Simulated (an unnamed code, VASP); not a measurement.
# Cross-check of Cu2O (Cuprite) between VASP and the unnamed code, part 2 of 3

One calculation is typed for both programs; each brings its own data sets. How far apart do they land? The cell is taken from a series of runs on this material, whose earlier steps may have relaxed, scaled, displaced or heated it; both programs get it as it stands.

VASP 6.6.1 and the unnamed code.

So far: Starting point; VASP: zone-centre phonons, LDA.

### 2. VASP: zone-centre phonons, LDA (continued)

Level of this step: LDA, no spin polarisation; plane waves and PAW (O, Cu) (VASP).

Parts of OUTCAR (step 2):

```text
ion  position               nearest neighbor table
   1  0.000  0.000  0.000-   3 1.83   4 1.83   5 1.83   6 1.83
   2  0.500  0.500  0.500-   3 1.83   4 1.83   5 1.83   6 1.83
   3  0.250  0.250  0.250-   1 1.83   2 1.83
   4  0.250  0.750  0.750-   1 1.83   2 1.83
   5  0.750  0.750  0.250-   1 1.83   2 1.83
   6  0.750  0.250  0.750-   1 1.83   2 1.83

  LATTYP: Found a simple cubic cell.
 ALAT       =     4.2196012924

 Subroutine GETGRP returns: Found 48 space group operations
 (whereof 24 operations were pure point group operations)

The static configuration has the point symmetry T_d .
 The point group associated with its full space group is O_h .

 Found     35 irreducible k-points:

   k-points           NKPTS =     35   k-points in BZ     NKDIM =     35   number of bands    NBANDS=     34

   dimension x,y,z NGX =    36 NGY =   36 NGZ =   36
   dimension x,y,z NGXF=    72 NGYF=   72 NGZF=   72

   ENCUT  =  600.0 eV  44.10 Ry    6.64 a.u.   8.43  8.43  8.43*2*pi/ulx,y,z

   NELECT =      56.0000    total number of electrons

 k-points in reciprocal lattice and weights: Automatic mesh
   0.00000000  0.00000000  0.00000000       0.002
   0.12500000  0.00000000  0.00000000       0.012
   0.25000000  0.00000000  0.00000000       0.012
   0.37500000  0.00000000  0.00000000       0.012
   0.50000000  0.00000000  0.00000000       0.006
   0.12500000  0.12500000  0.00000000       0.023
   0.25000000  0.12500000  0.00000000       0.047
   0.37500000  0.12500000  0.00000000       0.047
   0.50000000  0.12500000  0.00000000       0.023
[...]
0.50000000  0.50000000  0.37500000       0.012
   0.50000000  0.50000000  0.50000000       0.002

 average (electrostatic) potential at core
       1 -72.9289       2 -72.9289       3 -66.7802       4 -66.7802       5 -66.7802
       6 -66.7802

  Total       -1.9304428     -1.9304428     -1.9304428     -0.0000000     -0.0000000      0.0000000
  in kB      -41.1673838    -41.1673838    -41.1673838     -0.0000000     -0.0000000      0.0000000
  external PRESSURE =     -41.1673838 kB  Pullay stress =       0.0000000 kB

  energy-cutoff  :      600.00
  volume of cell :       75.13
[...]
2    -0.37261     0.83993    -0.37261
    3     0.37261    -0.37261     0.83993

 Eigenvectors and eigenvalues of the dynamical matrix
 ----------------------------------------------------

   1 f  =   19.677002 THz   123.634251 2PiTHz  656.354142 cm-1    81.377506 meV
             X         Y         Z           dx          dy          dz
      0.000000  0.000000  0.000000     0.411698    0.455956    0.090194
      2.109801  2.109801  2.109801     0.411698    0.455956    0.090194
      1.054900  1.054900  1.054900    -0.216204   -0.218137   -0.202161
      1.054900  3.164701  3.164701     0.009841   -0.047740   -0.031764
      3.164701  3.164701  1.054900    -0.178874   -0.180807    0.156951
      3.164701  1.054900  3.164701    -0.027489   -0.010410   -0.013446

   2 f  =   19.677002 THz   123.634251 2PiTHz  656.354142 cm-1    81.377506 meV
             X         Y         Z           dx          dy          dz
      0.000000  0.000000  0.000000     0.282587   -0.149887   -0.532170
      2.109801  2.109801  2.109801     0.282587   -0.149887   -0.532170
      1.054900  1.054900  1.054900     0.070325    0.089215    0.105913
      1.054900  3.164701  3.164701    -0.211971    0.206175    0.222872
      3.164701  3.164701  1.054900    -0.149934   -0.131044    0.160836
      3.164701  1.054900  3.164701     0.008288   -0.014084    0.043876

   3 f  =   19.677002 THz   123.634251 2PiTHz  656.354142 cm-1    81.377506 meV
             X         Y         Z           dx          dy          dz
      0.000000  0.000000  0.000000    -0.369020    0.393909   -0.306898
      2.109801  2.109801  2.109801    -0.369020    0.393909   -0.306898
      1.054900  1.054900  1.054900     0.074479    0.041155    0.071765
      1.054900  3.164701  3.164701     0.110491   -0.111578   -0.080968
      3.164701  3.164701  1.054900    -0.052543   -0.085867    0.082067
      3.164701  1.054900  3.164701     0.237513   -0.238600    0.234800

   4 f  =   16.121840 THz   101.296510 2PiTHz  537.766706 cm-1    66.674544 meV
             X         Y         Z           dx          dy          dz
      0.000000  0.000000  0.000000     0.432894   -0.559038    0.008924
      2.109801  2.109801  2.109801    -0.432894    0.559038   -0.008924
      1.054900  1.054900  1.054900     0.000000   -0.000000    0.000000
      1.054900  3.164701  3.164701    -0.000000    0.000000    0.000000
      3.164701  3.164701  1.054900    -0.000000   -0.000000    0.000000
      3.164701  1.054900  3.164701     0.000000    0.000000    0.000000

   5 f  =   16.121840 THz   101.296510 2PiTHz  537.766706 cm-1    66.674544 meV
             X         Y         Z           dx          dy          dz
      0.000000  0.000000  0.000000     0.121849    0.083315   -0.691528
      2.109801  2.109801  2.109801    -0.121849   -0.083315    0.691528
      1.054900  1.054900  1.054900    -0.000000   -0.000000   -0.000000
      1.054900  3.164701  3.164701    -0.000000   -0.000000    0.000000
      3.164701  3.164701  1.054900    -0.000000   -0.000000    0.000000
      3.164701  1.054900  3.164701    -0.000000   -0.000000    0.000000

   6 f  =   16.121840 THz   101.296510 2PiTHz  537.766706 cm-1    66.674544 meV
             X         Y         Z           dx          dy          dz
      0.000000  0.000000  0.000000     0.545670    0.424895    0.147339
      2.109801  2.109801  2.109801    -0.545670   -0.424895   -0.147339
      1.054900  1.054900  1.054900    -0.000000   -0.000000    0.000000
      1.054900  3.164701  3.164701     0.000000   -0.000000    0.000000
      3.164701  3.164701  1.054900     0.000000    0.000000   -0.000000
      3.164701  1.054900  3.164701    -0.000000    0.000000   -0.000000

   7 f  =   10.801605 THz    67.868486 2PiTHz  360.302763 cm-1    44.671829 meV
             X         Y         Z           dx          dy          dz
      0.000000  0.000000  0.000000    -0.000000    0.000000   -0.000000
      2.109801  2.109801  2.109801    -0.000000    0.000000    0.000000
      1.054900  1.054900  1.054900     0.288675    0.288675    0.288675
      1.054900  3.164701  3.164701     0.288675   -0.288675   -0.288675
      3.164701  3.164701  1.054900    -0.288675   -0.288675    0.288675
      3.164701  1.054900  3.164701    -0.288675    0.288675   -0.288675

   8 f  =    4.603498 THz    28.924633 2PiTHz  153.556174 cm-1    19.038531 meV
             X         Y         Z           dx          dy          dz
      0.000000  0.000000  0.000000    -0.181972   -0.145206   -0.068669
      2.109801  2.109801  2.109801    -0.181972   -0.145206   -0.068669
      1.054900  1.054900  1.054900    -0.245467   -0.304403   -0.427092
      1.054900  3.164701  3.164701     0.334996    0.189473    0.066784
      3.164701  3.164701  1.054900    -0.059097   -0.118033    0.460877
      3.164701  1.054900  3.164701     0.148626    0.375843   -0.032999

   9 f  =    4.603498 THz    28.924633 2PiTHz  153.556174 cm-1    19.038531 meV
             X         Y         Z           dx          dy          dz
      0.000000  0.000000  0.000000    -0.027544   -0.074020    0.229513
      2.109801  2.109801  2.109801    -0.027544   -0.074020    0.229513
      1.054900  1.054900  1.054900     0.217781    0.292283   -0.194283
      1.054900  3.164701  3.164701    -0.204230    0.367039   -0.119528
      3.164701  3.164701  1.054900    -0.405123   -0.330621    0.081365
      3.164701  1.054900  3.164701     0.418674   -0.255866    0.006609

  10 f  =    4.603498 THz    28.924633 2PiTHz  153.556174 cm-1    19.038531 meV
             X         Y         Z           dx          dy          dz
      0.000000  0.000000  0.000000     0.158245   -0.179861   -0.039016
      2.109801  2.109801  2.109801     0.158245   -0.179861   -0.039016
      1.054900  1.054900  1.054900    -0.335947    0.206041   -0.019736
      1.054900  3.164701  3.164701     0.258092   -0.223441   -0.449217
      3.164701  3.164701  1.054900    -0.230057    0.311931    0.038931
      3.164701  1.054900  3.164701     0.152201   -0.117551    0.468413

  11 f  =    2.324338 THz    14.604245 2PiTHz   77.531565 cm-1     9.612685 meV
             X         Y         Z           dx          dy          dz
      0.000000  0.000000  0.000000     0.000000    0.000000   -0.000000
      2.109801  2.109801  2.109801     0.000000    0.000000   -0.000000
      1.054900  1.054900  1.054900     0.127343    0.272242   -0.399585
      1.054900  3.164701  3.164701     0.127343   -0.272242    0.399585
      3.164701  3.164701  1.054900    -0.127343   -0.272242   -0.399585
      3.164701  1.054900  3.164701    -0.127343    0.272242    0.399585

  12 f  =    2.324338 THz    14.604245 2PiTHz   77.531565 cm-1     9.612685 meV
             X         Y         Z           dx          dy          dz
      0.000000  0.000000  0.000000    -0.000000   -0.000000   -0.000000
      2.109801  2.109801  2.109801    -0.000000   -0.000000   -0.000000
      1.054900  1.054900  1.054900     0.387879   -0.304222   -0.083657
      1.054900  3.164701  3.164701     0.387879    0.304222    0.083657
      3.164701  3.164701  1.054900    -0.387879    0.304222   -0.083657
      3.164701  1.054900  3.164701    -0.387879   -0.304222    0.083657

  13 f  =    1.939816 THz    12.188225 2PiTHz   64.705305 cm-1     8.022432 meV
             X         Y         Z           dx          dy          dz
      0.000000  0.000000  0.000000    -0.000000    0.000000    0.000000
      2.109801  2.109801  2.109801    -0.000000    0.000000    0.000000
      1.054900  1.054900  1.054900     0.232079   -0.462044    0.229965
      1.054900  3.164701  3.164701    -0.232079   -0.156726   -0.075353
      3.164701  3.164701  1.054900    -0.386691    0.156726   -0.229965
      3.164701  1.054900  3.164701     0.386691    0.462044    0.075353
    [... 43 further lines ...]
      3.164701  3.164701  1.054900    -0.463476    0.087434   -0.002870
      3.164701  1.054900  3.164701    -0.463213    0.086063   -0.001499

 MACROSCOPIC STATIC DIELECTRIC TENSOR IONIC CONTRIBUTION
 ------------------------------------------------------
           0.925849    -0.000000     0.000000
          -0.000000     0.925849    -0.000000
           0.000000    -0.000000     0.925849
 ------------------------------------------------------

 ELASTIC MODULI CONTR FROM IONIC RELAXATION (kBar)
 Direction    XX          YY          ZZ          XY          YZ          ZX
 --------------------------------------------------------------------------------
 XX          -0.0000      0.0000      0.0000      0.0000      0.0000     -0.0000
 YY           0.0000     -0.0000      0.0000     -0.0000     -0.0000      0.0000
 ZZ           0.0000      0.0000     -0.0000      0.0000     -0.0000      0.0000
 XY           0.0000     -0.0000      0.0000   -670.0700      0.0000      0.0000
 YZ           0.0000     -0.0000     -0.0000      0.0000   -670.0700      0.0000
 ZX          -0.0000      0.0000      0.0000      0.0000      0.0000   -670.0700
 --------------------------------------------------------------------------------

 PIEZOELECTRIC TENSOR IONIC CONTR  for field in x, y, z        (C/m^2)
          XX          YY          ZZ          XY          YZ          ZX
  --------------------------------------------------------------------------------
  x    -0.00000     0.00000     0.00000    -0.00000     0.00000     0.00000
  y     0.00000    -0.00000    -0.00000     0.00000     0.00000     0.00000
  z     0.00000    -0.00000    -0.00000     0.00000    -0.00000    -0.00000
```

This run has no spin polarisation, so a moment on Cu, if there is one, isn't seen. With a direct gap this small, the dielectric response converges slowly with the mesh, so tensor and charges are uncertain; a mesh that holds the point of the least gap tends to give too large a tensor.

(Part 2 of 3 ends here.)

[Lines on the potential files, build, host, timing and source positions are cut from VASP's logs without a mark.]

[Logs are printed without paths, hosts, clocks, repeated set-up lines and the standing remarks that a program may print on its own settings, such as how far it seeks lower states.]

[Hosts, paths, dates, database ids (printed as entryN), source tags and the programs' standing remarks are cut or masked in the printed files.]

[VASP runs that did not converge can be left out without a line of their own.]
